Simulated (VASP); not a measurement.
# Rb2Pd (I4/mmm) in VASP: further runs, part 2 of 2

VASP 6.6.1. Earlier steps stand in the parts before.

## 5. Single point, PBEsol

INCAR

```
ALGO = Normal
EDIFF = 1E-6
ENCUT = 520
GGA = PS
ISIF = 2
ISMEAR = 0
LASPH = T
LCHARG = F
LREAL = F
LWAVE = F
NBANDS = 21
NELM = 80
PREC = Accurate
SIGMA = 0.05
```

KPOINTS

```
k-points
0
Gamma
  6 6 6
```

POSCAR

```
Rb2Pd
1.0
    0.0000000000      4.0854244235      3.7864909291
    4.0854244235      0.0000000000      3.7864909291
    4.0854244235      4.0854244235      0.0000000000
Rb Pd
2 1
Direct
    0.2500000000      0.2500000000      0.2500000000
    0.7500000000      0.7500000000      0.7500000000
    0.0000000000      0.0000000000      0.0000000000
```

Potentials or basis: VASP PAW PBE potentials, release 64 (Rb_sv, Pd).

Run with:

```sh
> cat potpaw_PBE.64/Rb_sv/POTCAR potpaw_PBE.64/Pd/POTCAR > POTCAR
> mpirun -np 1 vasp_std > vasp.out
```

OUTCAR:

```text
EDIFF = 1E-6
   ENCUT = 520
   GGA = PS
   ISIF = 2
   ISMEAR = 0
   LASPH = T
   LREAL = F
   NELM = 80
   PREC = Accurate

 ion  position               nearest neighbor table
   1  0.250  0.250  0.250-   3 3.45   3 3.45   3 3.45   3 3.45   2 3.79   2 3.79   2 4.09   2 4.09
                             2 4.09   2 4.09
   2  0.750  0.750  0.750-   3 3.45   3 3.45   3 3.45   3 3.45   1 3.79   1 3.79   1 4.09   1 4.09
                             1 4.09   1 4.09
   3  0.000  0.000  0.000-   2 3.45   1 3.45   2 3.45   1 3.45   2 3.45   2 3.45   1 3.45   1 3.45

  LATTYP: Found a body centered tetragonal cell.
 ALAT       =     5.7776626278
 C/A-ratio  =     1.3107345212

  Lattice vectors:

 A1 = (   0.0000000000,  -4.0854244235,  -3.7864909291)
 A2 = (   0.0000000000,   4.0854244235,  -3.7864909291)
 A3 = (   4.0854244235,   0.0000000000,   3.7864909291)

Analysis of symmetry for initial positions (statically):
=====================================================================
 Subroutine PRICEL returns:
 Original cell was already a primitive cell.

 Routine SETGRP: Setting up the symmetry group for a
 body centered tetragonal supercell.

 Subroutine GETGRP returns: Found 16 space group operations
 (whereof 16 operations were pure point group operations)
 out of a pool of 16 trial point group operations.

The static configuration has the point symmetry D_4h.

Analysis of symmetry for dynamics (positions and initial velocities):
=====================================================================
 Subroutine PRICEL returns:
 Original cell was already a primitive cell.

 Routine SETGRP: Setting up the symmetry group for a
 body centered tetragonal supercell.

 Subroutine GETGRP returns: Found 16 space group operations
 (whereof 16 operations were pure point group operations)
 out of a pool of 16 trial point group operations.

The dynamic configuration has the point symmetry D_4h.

 Subroutine INISYM returns: Found 16 space group operations
 (whereof 16 operations are pure point group operations),
 and found     1 'primitive' translations

----------------------------------------------------------------------------------------

                                     Primitive cell

  volume of cell :     126.3983

  direct lattice vectors                    reciprocal lattice vectors
     0.000000000  4.085424424  3.786490929    -0.122386305  0.122386305  0.132048382
     4.085424424  0.000000000  3.786490929     0.122386305 -0.122386305  0.132048382
     4.085424424  4.085424424  0.000000000     0.122386305  0.122386305 -0.132048382

  length of vectors
     5.570296785  5.570296785  5.777662628     0.217700690  0.217700690  0.217700690

  position of ions in fractional coordinates (direct lattice)
     0.250000000  0.250000000  0.250000000
     0.750000000  0.750000000  0.750000000
     0.000000000  0.000000000  0.000000000

  ion indices of the primitive-cell ions
   primitive index   ion index
                 1           1
                 2           2
                 3           3

----------------------------------------------------------------------------------------

 KPOINTS: k-points

Automatic generation of k-mesh.
 Grid dimensions read from file:
 generate k-points for:    6    6    6

 Generating k-lattice:

  Cartesian coordinates                     Fractional coordinates (reciprocal lattice)
    -0.020397718  0.020397718  0.022008064     0.166666667  0.000000000  0.000000000
     0.020397718 -0.020397718  0.022008064     0.000000000  0.166666667  0.000000000
     0.020397718  0.020397718 -0.022008064     0.000000000  0.000000000  0.166666667

  Length of vectors
     0.036283448  0.036283448  0.036283448

  Shift w.r.t. Gamma in fractional coordinates (k-lattice)
     0.000000000  0.000000000  0.000000000

 Subroutine IBZKPT returns following result:
 ===========================================

 Found     30 irreducible k-points:

 Following reciprocal coordinates:
            Coordinates               Weight
  0.000000  0.000000  0.000000      1.000000
  0.166667 -0.000000  0.000000      8.000000
  0.333333 -0.000000  0.000000      8.000000
  0.500000 -0.000000  0.000000      4.000000
  0.166667  0.166667  0.000000      2.000000
  0.333333  0.166667  0.000000      8.000000
[... 16 lines left out ...]
  0.333333  0.000000  0.333333      4.000000
  0.500000 -0.000000  0.333333     16.000000
 [... further k-points ...]
   k-points           NKPTS =     30   k-points in BZ     NKDIM =     30   number of bands    NBANDS=     21
   number of dos      NEDOS =    301   number of ions     NIONS =      3
   total plane-waves  NPLWV =  84672
   dimension x,y,z NGX =    42 NGY =   42 NGZ =   48
   dimension x,y,z NGXF=    84 NGYF=   84 NGZF=   96
   ions per type =               2   1
   NGX,Y,Z   is equivalent  to a cutoff of  12.53, 12.53, 13.81 a.u.
   NGXF,Y,Z  is equivalent  to a cutoff of  25.07, 25.07, 27.62 a.u.
 SYSTEM =  unknown system
   PREC   = accura    normal or accurate (medium, high low for compatibility)
   ISTART =      0    job   : 0-new  1-cont  2-samecut
   ICHARG =      2    charge: 1-file 2-atom 10-const
   ISPIN  =      1    spin polarized calculation?
   LNONCOLLINEAR =      F non collinear calculations
   LSORBIT =      F    spin-orbit coupling
   LASPH  =      T    aspherical Exc in radial PAW
   ENCUT  =  520.0 eV  38.22 Ry    6.18 a.u.  10.36 10.36 10.74*2*pi/ulx,y,z
   NELM   =     80;   NELMIN=  2; NELMDL= -5     # of ELM steps
   EDIFF  = 0.1E-05   stopping-criterion for ELM
   LREAL  =      F    real-space projection
   EDIFFG = 0.1E-04   stopping-criterion for IOM
   NSW    =      0    number of steps for IOM
   IBRION =     -1    ionic relax: 0-MD 1-quasi-New 2-CG
   NFREE  =      0    steps in history (QN), initial steepest desc. (CG)
   ISIF   =      2    stress and relaxation
   ISYM   =      2    0-nonsym 1-usesym 2-fastsym
   POTIM  = 0.5000    time-step for ionic-motion
   TEBEG  =    0.0;   TEEND  =   0.0 temperature during run
   PSTRESS=    0.0 pullay stress
   NELECT =      28.0000    total number of electrons
   NUPDOWN=      -1.0000    fix difference up-down
   EMIN   =  10.00;   EMAX   =-10.00  energy-range for DOS
   EFERMI =   0.00;   METHOD = LEGACY
   ISMEAR =     0;   SIGMA  =   0.05  broadening in eV -4-tet -1-fermi 0-gaus
   EFERMI_NEDOS =   21; number of points for ismear=-14 and -15
   IALGO  =     38    algorithm
   IMIX   =      4    mixing-type and parameters
     AMIX     =   0.40;   BMIX     =  1.00
     AMIX_MAG =   1.60;   BMIX_MAG =  1.00
  volume/ion in A,a.u.               =      42.13       284.33
  Fermi-wavevector in a.u.,A,eV,Ry     =   0.990559  1.871885 13.350138  0.981207
  Thomas-Fermi vector in A             =   2.122238
   LORBIT       =      0    0 simple, 1 ext, 2 COOP (PROOUT), +10 PAW based schemes
   GGA     = PS    functional components
   LHFCALC =     F    Hartree Fock is set to
   AEXX    =    0.0000 exact exchange contribution
   IVDW    =     0    specifies the selected vdW correction
   LEPSILON=     F    determine dielectric tensor
   LRPA    =     F    only Hartree local field effects (RPA)
 non-spin polarized calculation
 Gauss-broadening in eV      SIGMA  =   0.05
  energy-cutoff  :      520.00
  volume of cell :      126.40
 maximum number of plane-waves:      3423
 NGX is ok and might be reduce to    42
   NGX = 21   NGY = 21   NGZ = 21

 number of electron      28.0000000 magnetization

 Free energy of the ion-electron system (eV)
  ---------------------------------------------------
  ext. energy  EPLUGINS =         0.00000000
  ---------------------------------------------------
  free energy    TOTEN  =        -7.34458080 eV

  energy without entropy =       -7.34458080  energy(sigma->0) =       -7.34458080

 E-fermi :   1.1965     XC(G=0):  -7.5462

 val. band max:        0.9046750071   @ k =   0.5000   0.5000   0.0000
 cond. band min:       1.6754396434   @ k =   0.5000   0.0000   0.5000
 fundamental gap:      0.7707646362
 Fermi energy:         1.1965483252

 k-point     1 :       0.0000    0.0000    0.0000
  band No.  band energies     occupation
      1     -26.4041      2.00000
      2     -26.3099      2.00000
      3     -10.8302      2.00000
      4     -10.5988      2.00000
      5     -10.5988      2.00000
      6     -10.3612      2.00000
[... 13 lines left out ...]
     20       5.7007      0.00000
     21       8.8552      0.00000
[... 529 lines left out ...]
 k-point    24 :       0.5000   -0.0000    0.3333
  band No.  band energies     occupation
      1     -26.3780      2.00000
      2     -26.3340      2.00000
      3     -10.8410      2.00000
      4     -10.7346      2.00000
      5     -10.6264      2.00000
      6     -10.3529      2.00000
[... 13 lines left out ...]
     20       5.9808      0.00000
     21       6.5312      0.00000

 [... further k-points ...]
[... 5 lines left out ...]
  --------------------------------------------------------------------------------------
  -------------------------------------------------------------------------------------
  Total       -0.3172838     -0.3172838      0.6463867      0.0000000      0.0000000     -0.0000000
  in kB       -4.0217697     -4.0217697      8.1933544      0.0000000      0.0000000     -0.0000000
  external PRESSURE =       0.0499383 kB  Pullay stress =       0.0000000 kB

 VOLUME and BASIS-vectors are now :
 -----------------------------------------------------------------------------
  energy-cutoff  :      520.00
  volume of cell :      126.40
      direct lattice vectors                 reciprocal lattice vectors
     0.000000000  4.085424424  3.786490929    -0.122386305  0.122386305  0.132048382
     4.085424424  0.000000000  3.786490929     0.122386305 -0.122386305  0.132048382
     4.085424424  4.085424424  0.000000000     0.122386305  0.122386305 -0.132048382

 POSITION                                       TOTAL-FORCE (eV/Angst)
 -----------------------------------------------------------------------------------
      2.04271      2.04271      1.89325         0.000000     -0.000000      0.000000
      6.12814      6.12814      5.67974        -0.000000      0.000000     -0.000000
      0.00000      0.00000      0.00000         0.000000      0.000000     -0.000000
 -----------------------------------------------------------------------------------
    total drift:                               -0.000000     -0.000000     -0.000000

  FREE ENERGIE OF THE ION-ELECTRON SYSTEM (eV)
  ---------------------------------------------------
  free  energy   TOTEN  =        -7.3445807980 eV

  energy  without entropy=       -7.3445807980  energy(sigma->0) =       -7.34458080
```

stdout:

```text
POSCAR found type information on POSCAR RbPd
 POSCAR found :  2 types and       3 ions
 scaLAPACK will be used
 -----------------------------------------------------------------------------
|                                                                             |
|                                                                             |
|     You enforced a specific xc type in the INCAR file but a different       |
|     I HOPE YOU KNOW WHAT YOU ARE DOING!                                     |
|                                                                             |
 -----------------------------------------------------------------------------

 LDA part: xc-table for (Slater+PW92), standard interpolation
 POSCAR, INCAR and KPOINTS ok, starting setup
 FFT: planning ... GRIDC
 FFT: planning ... GRID_SOFT
 FFT: planning ... GRID
 WAVECAR not read
 entering main loop
```

Run time: 47 s. Hardware: 1 thread of Intel Xeon 6975P-C (Granite Rapids), shared host; peak memory 0.3 GiB.

What came out:

```
Free energy            : -7.3446 eV
Pressure               : 0.0 GPa
Band gap on the k mesh : 0.77 eV (least direct gap 0.81 eV)
```

Caveat: the cell differs from its parent crystal (strain +e along x and -e along y +0.0000, strain +e along z and -e/2 along x and y -0.0500); the PAW data sets were made with another functional, which shifts forces and pressure a little. A k mesh can miss the band edges.

## 6. Summary

| cell | gap on the mesh (eV) | pressure (GPa) |
| --- | --- | --- |
| a = 5.512, b = 5.512, c = 5.919 Å, angles 57.5, 57.5, 64.9°, 3 atoms | 0.70 | 0.0 |
| a = 5.793, b = 5.793, c = 5.355 Å, angles 62.5, 62.5, 55.1°, 3 atoms | 0.46 | 0.0 |
| a = 5.711, b = 5.711, c = 5.496 Å, angles 61.2, 61.2, 57.5°, 3 atoms | 0.68 | 0.0 |
| a = 5.570, b = 5.570, c = 5.778 Å, angles 58.8, 58.8, 62.5°, 3 atoms | 0.77 | 0.0 |

Alike in all rows: task single point; level PBEsol; potentials or basis VASP PAW PBE potentials, release 64 (Rb_sv, Pd); no spin polarisation; k mesh 6 × 6 × 6; cutoff (eV) 520; smearing gaussian 0.05 eV.

Caveats: the PAW data sets were made with another functional, which shifts forces and pressure a little.

Absolute energies hang on the potentials; compare differences alone.
